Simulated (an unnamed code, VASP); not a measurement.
# TiAl2O5 (Cmcm): VASP beside the unnamed code

One calculation is typed for both programs; each brings its own data sets. How far apart do they land? The cell is taken from a series of runs on this material, whose earlier steps may have relaxed, scaled, displaced or heated it; both programs get it as it stands.

Program: the unnamed code. Level of theory: plane waves, with VASP 6.6.1 beside it; PBEsol. Results are calculated unless marked as measured.

### Step 1. Set-up

The structure is orthorhombic, space group Cmcm (No. 63). Conventional cell: a = 3.592 Å, b = 9.343 Å, c = 9.666 Å, α = 90.00°, β = 90.00°, γ = 90.00°. Nearest to Ti lie 6 O at 1.84 to 2.14 Å. Nearest to Al lie 6 O at 1.83 to 2.07 Å. Nearest to O lie 3 Al at 1.85 to 1.99 Å and 1 Ti at 2.14 Å. O has 2 Al at 1.83 to 1.89 Å and 1 Ti at 1.84 Å nearest. O has 2 Ti at 1.95 Å and 2 Al at 2.07 Å nearest. Farther neighbours and most contacts between anions are not listed.

Structure file:

```cif
data_structure
_symmetry_space_group_name_H-M 'P 1'
_symmetry_Int_Tables_number 1
_cell_length_a 5.0051
_cell_length_b 5.0051
_cell_length_c 9.6664
_cell_angle_alpha 90.000
_cell_angle_beta 90.000
_cell_angle_gamma 137.938
_cell_volume 162.23
loop_
_atom_site_label
_atom_site_type_symbol
_atom_site_fract_x
_atom_site_fract_y
_atom_site_fract_z
_atom_site_occupancy
Ti1 Ti 0.31546 0.68454 0.25000 1
Ti2 Ti 0.68454 0.31546 0.75000 1
Al3 Al 0.35944 0.64056 0.94419 1
Al4 Al 0.64056 0.35944 0.05581 1
Al5 Al 0.35944 0.64056 0.55581 1
Al6 Al 0.64056 0.35944 0.44419 1
O7 O 0.18750 0.81250 0.06626 1
O8 O 0.81250 0.18750 0.93374 1
O9 O 0.81250 0.18750 0.56626 1
O10 O 0.18750 0.81250 0.43374 1
O11 O 0.45563 0.54437 0.11671 1
O12 O 0.54437 0.45563 0.88329 1
O13 O 0.73477 0.26523 0.25000 1
O14 O 0.26523 0.73477 0.75000 1
O15 O 0.45563 0.54437 0.38329 1
O16 O 0.54437 0.45563 0.61671 1
```

### Step 2. VASP: relaxation of cell and atoms, PBEsol

The relaxed volume is the usual yardstick between codes: in a stiff, nearly cubic crystal its relative difference is about their pressure difference at one cell divided by the bulk modulus.

Lines of VASP's logs that name or quote its potential files are left out.

INCAR

```
SYSTEM = TiAl2O5
PREC = Accurate
ENCUT = 600
EDIFF = 1E-07
NELM = 120
ISMEAR = 0
SIGMA = 0.01
LREAL = .FALSE.
ALGO = Normal
GGA = PS
NBANDS = 64
LASPH = .TRUE.
LORBIT = 11
LWAVE = .FALSE.
LCHARG = .FALSE.
ISIF = 3
IBRION = 2
NSW = 80
EDIFFG = -0.005
GGA_COMPAT = .FALSE.
NELMIN = 4
EFERMI = MIDGAP
KPAR = 4
```

POSCAR

```
TiAl2O5
1.0
    1.7961940000     -4.6716640000      0.0000000000
    1.7961940000      4.6716640000      0.0000000000
    0.0000000000      0.0000000000      9.6664360000
Ti Al O
2 4 10
Direct
    0.3154625418      0.6845374582      0.2500000000
    0.6845374582      0.3154625418      0.7500000000
    0.3594405548      0.6405594452      0.9441946339
    0.6405594452      0.3594405548      0.0558053661
    0.3594405548      0.6405594452      0.5558053661
    0.6405594452      0.3594405548      0.4441946339
    0.1874982875      0.8125017125      0.0662561672
    0.8125017125      0.1874982875      0.9337438328
    0.8125017125      0.1874982875      0.5662561672
    0.1874982875      0.8125017125      0.4337438328
    0.4556344378      0.5443655622      0.1167086815
    0.5443655622      0.4556344378      0.8832913185
    0.7347726634      0.2652273366      0.2500000000
    0.2652273366      0.7347726634      0.7500000000
    0.4556344378      0.5443655622      0.3832913185
    0.5443655622      0.4556344378      0.6167086815
```

KPOINTS

```
Automatic mesh
0
Gamma
8 8 3
0 0 0
```

The projector-augmented-wave data sets are Ti_sv, Al and O (PBE family, release 64).

Started as:

```bash
> mpirun -np 4 vasp_std
```

Numbers of over 12 decimals in the logs are rounded to 6 here.

What it wrote:

```text
[banner, memory and clock lines left out]
running    4 mpi-ranks, on    1 nodes
 distrk:  each k-point on    1 cores,    4 groups
 distr:  one band on    1 cores,    1 groups

 POSCAR found type information on POSCAR TiAlO
 POSCAR found :  3 types and      16 ions
|                                                                             |
|               ----> ADVICE to this user running VASP <----                  |
|                                                                             |
|     You enforced a specific xc type in the INCAR file but a different       |
|     [... a line on the potential file left out ...]
|     I HOPE YOU KNOW WHAT YOU ARE DOING!                                     |
|                                                                             |

 LDA part: xc-table for (Slater+PW92), standard interpolation
 POSCAR, INCAR and KPOINTS ok, starting setup
 FFT: planning ... GRIDC
 FFT: planning ... GRID_SOFT
 FFT: planning ... GRID
 WAVECAR not read
 entering main loop
       N       E                     dE             d eps       ncg     rms          rms(c)
DAV:   1     0.113881853875E+04    0.11388E+04   -0.51612E+04  5416   0.175E+03
DAV:   2     0.161592319093E+02   -0.11227E+04   -0.10431E+04  5864   0.473E+02
DAV:   3    -0.148916947994E+03   -0.16508E+03   -0.16229E+03  6696   0.183E+02
DAV:   4    -0.159430098149E+03   -0.10513E+02   -0.10485E+02  8432   0.423E+01
DAV:   5    -0.159912724622E+03   -0.48263E+00   -0.48247E+00  7320   0.744E+00    0.364E+01
DAV:   6    -0.134210163328E+03    0.25703E+02   -0.88180E+01  8064   0.719E+01    0.113E+01
DAV:   7    -0.134843166484E+03   -0.63300E+00   -0.16644E+01  7208   0.261E+01    0.109E+01
DAV:   8    -0.134550457514E+03    0.29271E+00   -0.70527E-01  7400   0.663E+00    0.650E+00
DAV:   9    -0.134533549957E+03    0.16908E-01   -0.51358E-01  7656   0.437E+00    0.137E+00
DAV:  10    -0.134535071616E+03   -0.15217E-02   -0.87294E-02  7616   0.182E+00    0.781E-01
DAV:  11    -0.134533720784E+03    0.13508E-02   -0.45220E-02  7168   0.157E+00    0.349E-01
DAV:  12    -0.134531955677E+03    0.17651E-02   -0.69235E-03  6848   0.593E-01    0.880E-02
DAV:  13    -0.134532172756E+03   -0.21708E-03   -0.15742E-03  6192   0.180E-01    0.524E-02
DAV:  14    -0.134532166656E+03    0.60997E-05   -0.11338E-04  7848   0.107E-01    0.169E-02
DAV:  15    -0.134532181611E+03   -0.14955E-04   -0.35423E-05  6056   0.348E-02    0.810E-03
DAV:  16    -0.134532183153E+03   -0.15417E-05   -0.69242E-06  7360   0.220E-02    0.711E-03
DAV:  17    -0.134532183016E+03    0.13690E-06   -0.13501E-06  6280   0.915E-03    0.229E-03
DAV:  18    -0.134532183087E+03   -0.71372E-07   -0.34163E-07  5944   0.332E-03
   1 F= -.13453218E+03 E0= -.13453218E+03  d E =-.134532E+03
[... from here on, the cycles between the ionic steps are left out ...]
   2 F= -.13453462E+03 E0= -.13453462E+03  d E =-.243306E-02
   3 F= -.13453923E+03 E0= -.13453923E+03  d E =-.705027E-02
   4 F= -.13454032E+03 E0= -.13454032E+03  d E =-.109149E-02
   5 F= -.13454033E+03 E0= -.13454033E+03  d E =-.110019E-02
   6 F= -.13454102E+03 E0= -.13454102E+03  d E =-.683133E-03
   7 F= -.13454102E+03 E0= -.13454102E+03  d E =-.687160E-03
   8 F= -.13454107E+03 E0= -.13454107E+03  d E =-.466267E-04
   9 F= -.13454107E+03 E0= -.13454107E+03  d E =-.538572E-04
 curvature:  -0.70 expect dE=-0.180E-04 dE for cont linesearch -0.180E-06
 trial: gam= 0.26454 g(F)=  0.177E-04 g(S)=  0.812E-05 ort = 0.466E-05 (trialstep = 0.920E+00)
 search vector abs. value=  0.341E-04
 bond charge predicted
       N       E                     dE             d eps       ncg     rms          rms(c)
DAV:   1    -0.134541099152E+03   -0.24542E-04   -0.25166E-03  6152   0.303E-01    0.361E-02
DAV:   2    -0.134541089336E+03    0.98156E-05   -0.12334E-04  5872   0.545E-02    0.161E-02
DAV:   3    -0.134541086198E+03    0.31384E-05   -0.15745E-05  7160   0.208E-02    0.299E-03
DAV:   4    -0.134541086437E+03   -0.23876E-06   -0.28669E-06  7592   0.792E-03    0.172E-03
DAV:   5    -0.134541086625E+03   -0.18828E-06   -0.29052E-07  5488   0.247E-03    0.150E-03
DAV:   6    -0.134541086758E+03   -0.13334E-06   -0.11302E-07  4088   0.179E-03    0.925E-04
DAV:   7    -0.134541086913E+03   -0.15459E-06   -0.91019E-08  3808   0.120E-03    0.319E-04
DAV:   8    -0.134541086970E+03   -0.57149E-07   -0.44039E-08  3192   0.915E-04
  10 F= -.13454109E+03 E0= -.13454109E+03  d E =-.124057E-04
 trial-energy change:   -0.000012  1 .order   -0.000013   -0.000025   -0.000001
 step:   0.9814(harm=  0.9702)  dis= 0.00038  next Energy=  -134.541087 (dE=-0.124E-04)
 reached required accuracy - stopping structural energy minimisation
```

Hardware: 4 MPI ranks of Intel Xeon Platinum 8259CL at 2.50GHz (Skylake/Cascade Lake), shared host.

From OUTCAR (step 2):

```text
ion  position               nearest neighbor table
   1  0.315  0.685  0.250-  11 1.84  15 1.84  13 1.95  13 1.95  10 2.14   7 2.14   5 2.98   3 2.98
                             4 3.07   4 3.07   6 3.07   6 3.07
   2  0.685  0.315  0.750-  12 1.84  16 1.84  14 1.95  14 1.95   9 2.14   8 2.14   6 2.98   4 2.98
                             3 3.07   3 3.07   5 3.07   5 3.07
   3  0.359  0.641  0.944-  12 1.83   8 1.85   8 1.85  11 1.89   7 1.99  14 2.07   4 2.84   4 2.93
                             4 2.93   1 2.98   2 3.07   2 3.07
   4  0.641  0.359  0.056-  11 1.83   7 1.85   7 1.85  12 1.89   8 1.99  13 2.07   3 2.84   3 2.93
                             3 2.93   2 2.98   1 3.07   1 3.07
   5  0.359  0.641  0.556-  16 1.83   9 1.85   9 1.85  15 1.89  10 1.99  14 2.07   6 2.84   6 2.93
                             6 2.93   1 2.98   2 3.07   2 3.07
   6  0.641  0.359  0.444-  15 1.83  10 1.85  10 1.85  16 1.89   9 1.99  13 2.07   5 2.84   5 2.93
                             5 2.93   2 2.98   1 3.07   1 3.07
   7  0.187  0.813  0.066-   4 1.85   4 1.85   3 1.99   1 2.14
   8  0.813  0.187  0.934-   3 1.85   3 1.85   4 1.99   2 2.14
   9  0.813  0.187  0.566-   5 1.85   5 1.85   6 1.99   2 2.14
  10  0.187  0.813  0.434-   6 1.85   6 1.85   5 1.99   1 2.14
  11  0.456  0.544  0.117-   4 1.83   1 1.84   3 1.89
  12  0.544  0.456  0.883-   3 1.83   2 1.84   4 1.89
  13  0.735  0.265  0.250-   1 1.95   1 1.95   6 2.07   4 2.07
  14  0.265  0.735  0.750-   2 1.95   2 1.95   5 2.07   3 2.07
  15  0.456  0.544  0.383-   6 1.83   1 1.84   5 1.89
  16  0.544  0.456  0.617-   5 1.83   2 1.84   6 1.89

  LATTYP: Found a base centered orthorhombic cell.
 ALAT       =     3.5923880000
 B/A-ratio  =     2.6008682804
 C/A-ratio  =     2.6908106808

 Subroutine GETGRP returns: Found  8 space group operations
 (whereof  4 operations were pure point group operations)

The static configuration has the point symmetry C_2h.
 The point group associated with its full space group is D_2h.

 Found     42 irreducible k-points:

   k-points           NKPTS =     42   k-points in BZ     NKDIM =     42   number of bands    NBANDS=     64

   dimension x,y,z NGX =    40 NGY =   40 NGZ =   80
   dimension x,y,z NGXF=    80 NGYF=   80 NGZF=  160

   ENCUT  =  600.0 eV  44.10 Ry    6.64 a.u.  10.00 10.00 19.31*2*pi/ulx,y,z

   NELECT =      96.0000    total number of electrons

 k-points in reciprocal lattice and weights: Automatic mesh
   0.00000000  0.00000000  0.00000000       0.005
   0.12500000  0.00000000  0.00000000       0.021
   0.25000000  0.00000000  0.00000000       0.021
   0.37500000  0.00000000  0.00000000       0.021
   0.50000000  0.00000000  0.00000000       0.010
   0.12500000  0.12500000  0.00000000       0.010
   0.25000000  0.12500000  0.00000000       0.021
   0.37500000  0.12500000  0.00000000       0.021
   0.50000000  0.12500000  0.00000000       0.021
[...]
-0.37500000  0.37500000  0.33333333       0.021
   0.50000000  0.50000000  0.33333333       0.010

 average (electrostatic) potential at core
       1 -75.7749       2 -75.7749       3 -73.0771       4 -73.0771       5 -73.0771
       6 -73.0771       7 -68.8853       8 -68.8853       9 -68.8853      10 -68.8853
      11 -69.0291      12 -69.0291      13 -69.7123      14 -69.7123      15 -69.0291
      16 -69.0291

 E-fermi :   5.8330

 k-point     1 :       0.0000    0.0000    0.0000
  band No.  band energies     occupation
    ...
     44       3.3197      2.00000
     45       3.3943      2.00000
     46       3.8405      2.00000
     47       3.9784      2.00000
     48       4.3401      2.00000
     49       7.6034      0.00000
     50       7.6071      0.00000
     51       7.6765      0.00000
     52       7.9049      0.00000
     53       9.3198      0.00000
    ...

 k-point     2 :       0.1250    0.0000    0.0000
  band No.  band energies     occupation
    ...
     44       3.4359      2.00000
     45       3.5395      2.00000
     46       3.7443      2.00000
     47       3.8209      2.00000
     48       4.2519      2.00000
     49       7.6061      0.00000
     50       7.6986      0.00000
     51       7.7101      0.00000
     52       7.9026      0.00000
     53       8.9005      0.00000
    ...

 k-point     3 :       0.2500    0.0000    0.0000
  band No.  band energies     occupation
    ...
     44       3.5127      2.00000
     45       3.5633      2.00000
     46       3.6684      2.00000
     47       3.7268      2.00000
     48       4.0894      2.00000
     49       7.7241      0.00000
     50       7.7347      0.00000
     51       7.8677      0.00000
     52       7.9236      0.00000
     53       8.2598      0.00000
    ...

  Total        0.0169292     -0.0055680      0.0035656      0.0000000     -0.0000000      0.0000000
  in kB        0.1667724     -0.0548512      0.0351253      0.0000000     -0.0000000      0.0000000
  external PRESSURE =       0.0490155 kB  Pullay stress =       0.0000000 kB

  energy-cutoff  :      600.00
  volume of cell :      162.64
      direct lattice vectors                 reciprocal lattice vectors
     1.802095765 -4.681039060  0.000000000     0.277454733 -0.106813892 -0.000000000
     1.802095765  4.681039060 -0.000000000     0.277454733  0.106813892  0.000000000
     0.000000000 -0.000000000  9.639905476     0.000000000  0.000000000  0.103735457

 POSITION                                       TOTAL-FORCE (eV/Angst)
 -----------------------------------------------------------------------------------
      1.80210      1.73265      2.40998         0.000000     -0.000758     -0.000000
      1.80210     -1.73265      7.22993         0.000000      0.000758     -0.000000
      1.80210      1.31790      9.09729         0.000000     -0.002770     -0.002385
      1.80210     -1.31790      0.54262         0.000000      0.002770      0.002385
      1.80210      1.31790      5.36257         0.000000     -0.002770      0.002385
      1.80210     -1.31790      4.27733         0.000000      0.002770     -0.002385
      1.80210      2.92403      0.64236         0.000000      0.002931     -0.000458
      1.80210     -2.92403      8.99755         0.000000     -0.002931      0.000458
      1.80210     -2.92403      5.46231         0.000000     -0.002931     -0.000458
      1.80210      2.92403      4.17760         0.000000      0.002931      0.000458
      1.80210      0.41810      1.13303         0.000000     -0.000733      0.001097
      1.80210     -0.41810      8.50687         0.000000      0.000733     -0.001097
      1.80210     -2.20316      2.40998         0.000000      0.004205     -0.000000
      1.80210      2.20316      7.22993         0.000000     -0.004205     -0.000000
      1.80210      0.41810      3.68692         0.000000     -0.000733     -0.001097
      1.80210     -0.41810      5.95299         0.000000      0.000733      0.001097
 -----------------------------------------------------------------------------------
    total drift:                                0.000000      0.000000      0.000000

  FREE ENERGIE OF THE ION-ELECTRON SYSTEM (eV)
  ---------------------------------------------------
  free  energy   TOTEN  =      -134.5410869701 eV

  energy  without entropy=     -134.5410869701  energy(sigma->0) =     -134.54108697

 reached required accuracy - stopping structural energy minimisation

 total charge
# of ion       s       p       d       tot
------------------------------------------
    1        2.239   6.309   1.828  10.376
    2        2.239   6.309   1.828  10.376
    3        0.309   0.394   0.000   0.702
    4        0.309   0.394   0.000   0.702
    5        0.309   0.394   0.000   0.702
    6        0.309   0.394   0.000   0.702
    7        1.544   3.595   0.000   5.139
    8        1.544   3.595   0.000   5.139
    9        1.544   3.595   0.000   5.139
   10        1.544   3.595   0.000   5.139
   11        1.556   3.563   0.000   5.119
   12        1.556   3.563   0.000   5.119
   13        1.553   3.530   0.000   5.082
   14        1.553   3.530   0.000   5.082
   15        1.556   3.563   0.000   5.119
   16        1.556   3.563   0.000   5.119
--------------------------------------------------
tot         21.219  49.885   3.655  74.759

[... 3 further parts left out ...]
```

CONTCAR:

```
TiAl2O5
   1.00000000000000
     1.8020957646109481   -4.6810390595971505    0.0000000000000000
     1.8020957646109481    4.6810390595971505   -0.0000000000000000
     0.0000000000000000   -0.0000000000000000    9.6399054763939933
  Ti              Al              O
     2     4    10
Direct
     0.3149290212224620    0.6850709787775380    0.2500000000000000
     0.6850709787775380    0.3149290212224620    0.7500000000000000
     0.3592304174651894    0.6407695825348105    0.9437112148312841
     0.6407695825348105    0.3592304174651894    0.0562887851687159
     0.3592304174651894    0.6407695825348105    0.5562887851687159
     0.6407695825348105    0.3592304174651894    0.4437112148312841
     0.1876725932165149    0.8123274067834851    0.0666350258891160
     0.8123274067834851    0.1876725932165149    0.9333649741108840
     0.8123274067834851    0.1876725932165149    0.5666350258891160
     0.1876725932165149    0.8123274067834851    0.4333649741108840
     0.4553415633769724    0.5446584366230275    0.1175356718633379
     0.5446584366230275    0.4553415633769724    0.8824643281366621
     0.7353277065653813    0.2646722934346188    0.2500000000000000
     0.2646722934346188    0.7353277065653813    0.7500000000000000
     0.4553415633769724    0.5446584366230275    0.3824643281366620
     0.5446584366230275    0.4553415633769724    0.6175356718633379
```

This run has no spin polarisation, so a moment on Ti, if there is one, isn't seen. The run keeps the 8 symmetry operations of its start, so it cannot find a distortion of lower symmetry.

(Part 1 of 2 ends here.)

[Lines on the potential files, build, host, timing and source positions are cut from VASP's logs without a mark.]

[Logs are printed without paths, hosts, clocks, repeated set-up lines and the standing remarks that a program may print on its own settings, such as how far it seeks lower states.]

[Hosts, paths, dates, database ids (printed as entryN), source tags and the programs' standing remarks are cut or masked in the printed files.]

[VASP runs that did not converge can be left out without a line of their own.]
